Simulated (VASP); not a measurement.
# LiPb (Pm-3m) in VASP: single point with PBEsol

Aim: the single point of LiPb with PBEsol.

All numbers are computed with VASP 6.6.1; they aren't measurements. Logs are shortened: lines on timing, memory, paths and dates and some standing lists are left out, and cuts for length are marked.

## Step 1: The structure

Symmetry: Pm-3m, No. 221, cubic system. The conventional cell has a = 3.508 Å, b = 3.508 Å, c = 3.508 Å, α = 90.00°, β = 90.00°, γ = 90.00°. Li (site symmetry m-3m) is surrounded by 8 Pb at 3.04 Å. Around Pb (site symmetry m-3m) lie 8 Li at 3.04 Å.

## Step 2: Single point, PBEsol

INCAR

```
SYSTEM = LiPb
PREC     = Accurate       ! precision mode
ENCUT    = 520            ! plane-wave cutoff, eV
EDIFF    = 1E-6           ! SCF threshold, eV
ISMEAR   = -1             ! smearing method
SIGMA    = 0.05           ! smearing width, eV
LREAL    = .FALSE.        ! projectors in reciprocal space
LASPH    = .TRUE.         ! aspherical terms in the spheres
NELM     = 80             ! most SCF steps
ALGO     = Normal         ! electronic algorithm
ISIF     = 2              ! what is computed and relaxed
LWAVE    = .FALSE.        ! write WAVECAR
LCHARG   = .FALSE.        ! write CHGCAR
GGA      = PS             ! functional
NBANDS   = 16             ! bands
```

KPOINTS

```
regular mesh
0
G
  10 10 10
  0 0 0
```

POSCAR

```
LiPb
1.0
    3.5079982690      0.0000000000      0.0000000000
    0.0000000000      3.5079982690      0.0000000000
    0.0000000000      0.0000000000      3.5079982690
Li Pb
1 1
Direct
    0.5000000000      0.5000000000      0.5000000000
    0.0000000000      0.0000000000      0.0000000000
```

Potentials or basis: VASP PAW PBE potentials, release 64 (Li_sv, Pb_d).

Started as:

```console
$ cat potpaw_PBE.64/Li_sv/POTCAR potpaw_PBE.64/Pb_d/POTCAR > POTCAR
$ mpirun -np 1 vasp_std > vasp.out
```

OUTCAR:

```text
SYSTEM = LiPb
   PREC = Accurate
   ENCUT = 520
   EDIFF = 1E-6
   ISMEAR = -1
   LREAL = .FALSE.
   LASPH = .TRUE.
   NELM = 80
   ISIF = 2
   GGA = PS

 ion  position               nearest neighbor table
   1  0.500  0.500  0.500-   2 3.04   2 3.04   2 3.04   2 3.04   2 3.04   2 3.04   2 3.04   2 3.04

   2  0.000  0.000  0.000-   1 3.04   1 3.04   1 3.04   1 3.04   1 3.04   1 3.04   1 3.04   1 3.04

  LATTYP: Found a simple cubic cell.
 ALAT       =     3.5079982690

  Lattice vectors:

 A1 = (   3.5079982690,   0.0000000000,   0.0000000000)
 A2 = (   0.0000000000,   3.5079982690,   0.0000000000)
 A3 = (   0.0000000000,   0.0000000000,   3.5079982690)

Analysis of symmetry for initial positions (statically):
=====================================================================
 Subroutine PRICEL returns:
 Original cell was already a primitive cell.

 Routine SETGRP: Setting up the symmetry group for a
 simple cubic supercell.

 Subroutine GETGRP returns: Found 48 space group operations
 (whereof 48 operations were pure point group operations)
 out of a pool of 48 trial point group operations.

The static configuration has the point symmetry O_h .

Analysis of symmetry for dynamics (positions and initial velocities):
=====================================================================
 Subroutine PRICEL returns:
 Original cell was already a primitive cell.

 Routine SETGRP: Setting up the symmetry group for a
 simple cubic supercell.

 Subroutine GETGRP returns: Found 48 space group operations
 (whereof 48 operations were pure point group operations)
 out of a pool of 48 trial point group operations.

The dynamic configuration has the point symmetry O_h .

 Subroutine INISYM returns: Found 48 space group operations
 (whereof 48 operations are pure point group operations),
 and found     1 'primitive' translations

----------------------------------------------------------------------------------------

                                     Primitive cell

  volume of cell :      43.1696

  direct lattice vectors                    reciprocal lattice vectors
     3.507998269  0.000000000  0.000000000     0.285062854  0.000000000  0.000000000
     0.000000000  3.507998269  0.000000000     0.000000000  0.285062854  0.000000000
     0.000000000  0.000000000  3.507998269     0.000000000  0.000000000  0.285062854

  length of vectors
     3.507998269  3.507998269  3.507998269     0.285062854  0.285062854  0.285062854

  position of ions in fractional coordinates (direct lattice)
     0.500000000  0.500000000  0.500000000
     0.000000000  0.000000000  0.000000000

  ion indices of the primitive-cell ions
   primitive index   ion index
                 1           1
                 2           2

----------------------------------------------------------------------------------------

 KPOINTS: regular mesh

Automatic generation of k-mesh.
 Grid dimensions read from file:
 generate k-points for:   10   10   10

 Generating k-lattice:

  Cartesian coordinates                     Fractional coordinates (reciprocal lattice)
     0.028506285  0.000000000  0.000000000     0.100000000  0.000000000  0.000000000
     0.000000000  0.028506285  0.000000000     0.000000000  0.100000000  0.000000000
     0.000000000  0.000000000  0.028506285     0.000000000  0.000000000  0.100000000

  Length of vectors
     0.028506285  0.028506285  0.028506285

  Shift w.r.t. Gamma in fractional coordinates (k-lattice)
     0.000000000  0.000000000  0.000000000

 Subroutine IBZKPT returns following result:
 ===========================================

 Found     56 irreducible k-points:

 Following reciprocal coordinates:
            Coordinates               Weight
  0.000000  0.000000  0.000000      1.000000
  0.100000  0.000000  0.000000      6.000000
  0.200000  0.000000  0.000000      6.000000
  0.300000  0.000000  0.000000      6.000000
  0.400000  0.000000  0.000000      6.000000
  0.500000  0.000000  0.000000      3.000000
[... 16 lines left out ...]
  0.200000  0.100000  0.100000     24.000000
  0.300000  0.100000  0.100000     24.000000
 [... further k-points ...]
   k-points           NKPTS =     56   k-points in BZ     NKDIM =     56   number of bands    NBANDS=     16
   number of dos      NEDOS =    301   number of ions     NIONS =      2
   total plane-waves  NPLWV =  21952
   dimension x,y,z NGX =    28 NGY =   28 NGZ =   28
   dimension x,y,z NGXF=    56 NGYF=   56 NGZF=   56
   ions per type =               1   1
   NGX,Y,Z   is equivalent  to a cutoff of  13.27, 13.27, 13.27 a.u.
   NGXF,Y,Z  is equivalent  to a cutoff of  26.54, 26.54, 26.54 a.u.
 SYSTEM =  LiPb
   PREC   = accura    normal or accurate (medium, high low for compatibility)
   ISTART =      0    job   : 0-new  1-cont  2-samecut
   ICHARG =      2    charge: 1-file 2-atom 10-const
   ISPIN  =      1    spin polarized calculation?
   LNONCOLLINEAR =      F non collinear calculations
   LSORBIT =      F    spin-orbit coupling
   LASPH  =      T    aspherical Exc in radial PAW
   ENCUT  =  520.0 eV  38.22 Ry    6.18 a.u.   6.52  6.52  6.52*2*pi/ulx,y,z
   NELM   =     80;   NELMIN=  2; NELMDL= -5     # of ELM steps
   EDIFF  = 0.1E-05   stopping-criterion for ELM
   LREAL  =      F    real-space projection
   EDIFFG = 0.1E-04   stopping-criterion for IOM
   NSW    =      0    number of steps for IOM
   IBRION =     -1    ionic relax: 0-MD 1-quasi-New 2-CG
   NFREE  =      0    steps in history (QN), initial steepest desc. (CG)
   ISIF   =      2    stress and relaxation
   ISYM   =      2    0-nonsym 1-usesym 2-fastsym
   POTIM  = 0.5000    time-step for ionic-motion
   TEBEG  =    0.0;   TEEND  =   0.0 temperature during run
   PSTRESS=    0.0 pullay stress
   NELECT =      17.0000    total number of electrons
   NUPDOWN=      -1.0000    fix difference up-down
   EMIN   =  10.00;   EMAX   =-10.00  energy-range for DOS
   EFERMI =   0.00;   METHOD = LEGACY
   ISMEAR =    -1;   SIGMA  =   0.05  broadening in eV -4-tet -1-fermi 0-gaus
   EFERMI_NEDOS =   21; number of points for ismear=-14 and -15
   IALGO  =     38    algorithm
   IMIX   =      4    mixing-type and parameters
     AMIX     =   0.40;   BMIX     =  1.00
     AMIX_MAG =   1.60;   BMIX_MAG =  1.00
  volume/ion in A,a.u.               =      21.58       145.66
  Fermi-wavevector in a.u.,A,eV,Ry     =   1.199955  2.267587 19.590933  1.439893
  Thomas-Fermi vector in A             =   2.335804
   LORBIT       =      0    0 simple, 1 ext, 2 COOP (PROOUT), +10 PAW based schemes
   GGA     = PS    functional components
   LHFCALC =     F    Hartree Fock is set to
   AEXX    =    0.0000 exact exchange contribution
   IVDW    =     0    specifies the selected vdW correction
   LEPSILON=     F    determine dielectric tensor
   LRPA    =     F    only Hartree local field effects (RPA)
 non-spin polarized calculation
  energy-cutoff  :      520.00
  volume of cell :       43.17
 maximum number of plane-waves:      1189
 NGX is ok and might be reduce to    28
   NGX = 13   NGY = 13   NGZ = 13

 number of electron      17.0000015 magnetization

 Free energy of the ion-electron system (eV)
  ---------------------------------------------------
  ext. energy  EPLUGINS =         0.00000000
  ---------------------------------------------------
  free energy    TOTEN  =        -6.56484108 eV

  energy without entropy =       -6.56054621  energy(sigma->0) =       -6.56269365

 E-fermi :   5.6168     XC(G=0):  -9.6784

 val. band max:        5.6089122381   @ k =   0.2000   0.2000   0.0000
 cond. band min:       5.6244735543   @ k =   0.5000   0.3000   0.3000
 fundamental gap:      0.0155613162
 Fermi energy:         5.6168333676

 k-point     1 :       0.0000    0.0000    0.0000
  band No.  band energies     occupation
      1     -40.3350      2.00000
      2     -11.1975      2.00000
      3     -11.1975      2.00000
      4     -10.9298      2.00000
      5     -10.9298      2.00000
      6     -10.9298      2.00000
[... 8 lines left out ...]
     15      18.6511      0.00000
     16      18.6511      0.00000

 k-point     2 :       0.1000    0.0000    0.0000
  band No.  band energies     occupation
      1     -40.3348      2.00000
      2     -11.1959      2.00000
      3     -11.1749      2.00000
      4     -10.9379      2.00000
      5     -10.9379      2.00000
      6     -10.9291      2.00000
[... 8 lines left out ...]
     15      18.0548      0.00000
     16      18.2318      0.00000

 k-point     3 :       0.2000    0.0000    0.0000
  band No.  band energies     occupation
      1     -40.3344      2.00000
      2     -11.1919      2.00000
      3     -11.1159      2.00000
      4     -10.9591      2.00000
      5     -10.9591      2.00000
      6     -10.9272      2.00000
[... 8 lines left out ...]
     15      16.6241      0.00000
     16      17.4947      0.00000

 k-point     4 :       0.3000    0.0000    0.0000
  band No.  band energies     occupation
      1     -40.3339      2.00000
      2     -11.1869      2.00000
      3     -11.0438      2.00000
      4     -10.9853      2.00000
      5     -10.9853      2.00000
      6     -10.9248      2.00000
[... 8 lines left out ...]
     15      16.1234      0.00000
     16      16.9442      0.00000
[... 324 lines left out ...]
 k-point    22 :       0.1000    0.1000    0.1000
  band No.  band energies     occupation
      1     -40.3345      2.00000
      2     -11.1610      2.00000
      3     -11.1610      2.00000
      4     -10.9464      2.00000
      5     -10.9451      2.00000
      6     -10.9451      2.00000
[... 8 lines left out ...]
     15      17.0406      0.00000
     16      17.0406      0.00000

 k-point    23 :       0.2000    0.1000    0.1000
  band No.  band energies     occupation
      1     -40.3341      2.00000
      2     -11.1571      2.00000
      3     -11.1008      2.00000
      4     -10.9677      2.00000
      5     -10.9670      2.00000
      6     -10.9434      2.00000
[... 8 lines left out ...]
     15      16.0367      0.00000
     16      16.8785      0.00000

 k-point    24 :       0.3000    0.1000    0.1000
  band No.  band energies     occupation
      1     -40.3337      2.00000
      2     -11.1523      2.00000
      3     -11.0273      2.00000
      4     -10.9943      2.00000
      5     -10.9939      2.00000
      6     -10.9408      2.00000
[... 8 lines left out ...]
     15      16.5263      0.00000
     16      18.4885      0.00000

 [... further k-points ...]
[... 5 lines left out ...]
  --------------------------------------------------------------------------------------
  -------------------------------------------------------------------------------------
  Total       -0.0259298     -0.0259298     -0.0259298      0.0000000      0.0000000      0.0000000
  in kB       -0.9623467     -0.9623467     -0.9623467      0.0000000      0.0000000      0.0000000
  external PRESSURE =      -0.9623467 kB  Pullay stress =       0.0000000 kB

 VOLUME and BASIS-vectors are now :
 -----------------------------------------------------------------------------
  energy-cutoff  :      520.00
  volume of cell :       43.17
      direct lattice vectors                 reciprocal lattice vectors
     3.507998269  0.000000000  0.000000000     0.285062854  0.000000000  0.000000000
     0.000000000  3.507998269  0.000000000     0.000000000  0.285062854  0.000000000
     0.000000000  0.000000000  3.507998269     0.000000000  0.000000000  0.285062854

 POSITION                                       TOTAL-FORCE (eV/Angst)
 -----------------------------------------------------------------------------------
      1.75400      1.75400      1.75400         0.000000      0.000000      0.000000
      0.00000      0.00000      0.00000         0.000000      0.000000      0.000000
 -----------------------------------------------------------------------------------
    total drift:                               -0.000000      0.000000      0.000000

  FREE ENERGIE OF THE ION-ELECTRON SYSTEM (eV)
  ---------------------------------------------------
  free  energy   TOTEN  =        -6.5648410850 eV

  energy  without entropy=       -6.5605462130  energy(sigma->0) =       -6.56269365
```

Run time: 33 s. Hardware: 1 thread of Intel Xeon Platinum 8259CL at 2.50GHz (Skylake/Cascade Lake), shared host; peak memory 0.18 GiB.

What came out:

```yaml
Free_energy: -6.5648 eV
Band_gap_on_the_k_mesh: none (metal or under the smearing width)
```

Caveat: the cutoff is under 1.25 times the usual one of these potentials, so pressure, stress and relaxed cells hold a basis-set (Pulay) error; the PAW data sets were made with another functional, which shifts forces and pressure a little. The run has no spin-orbit coupling, so splittings on Pb are missing.
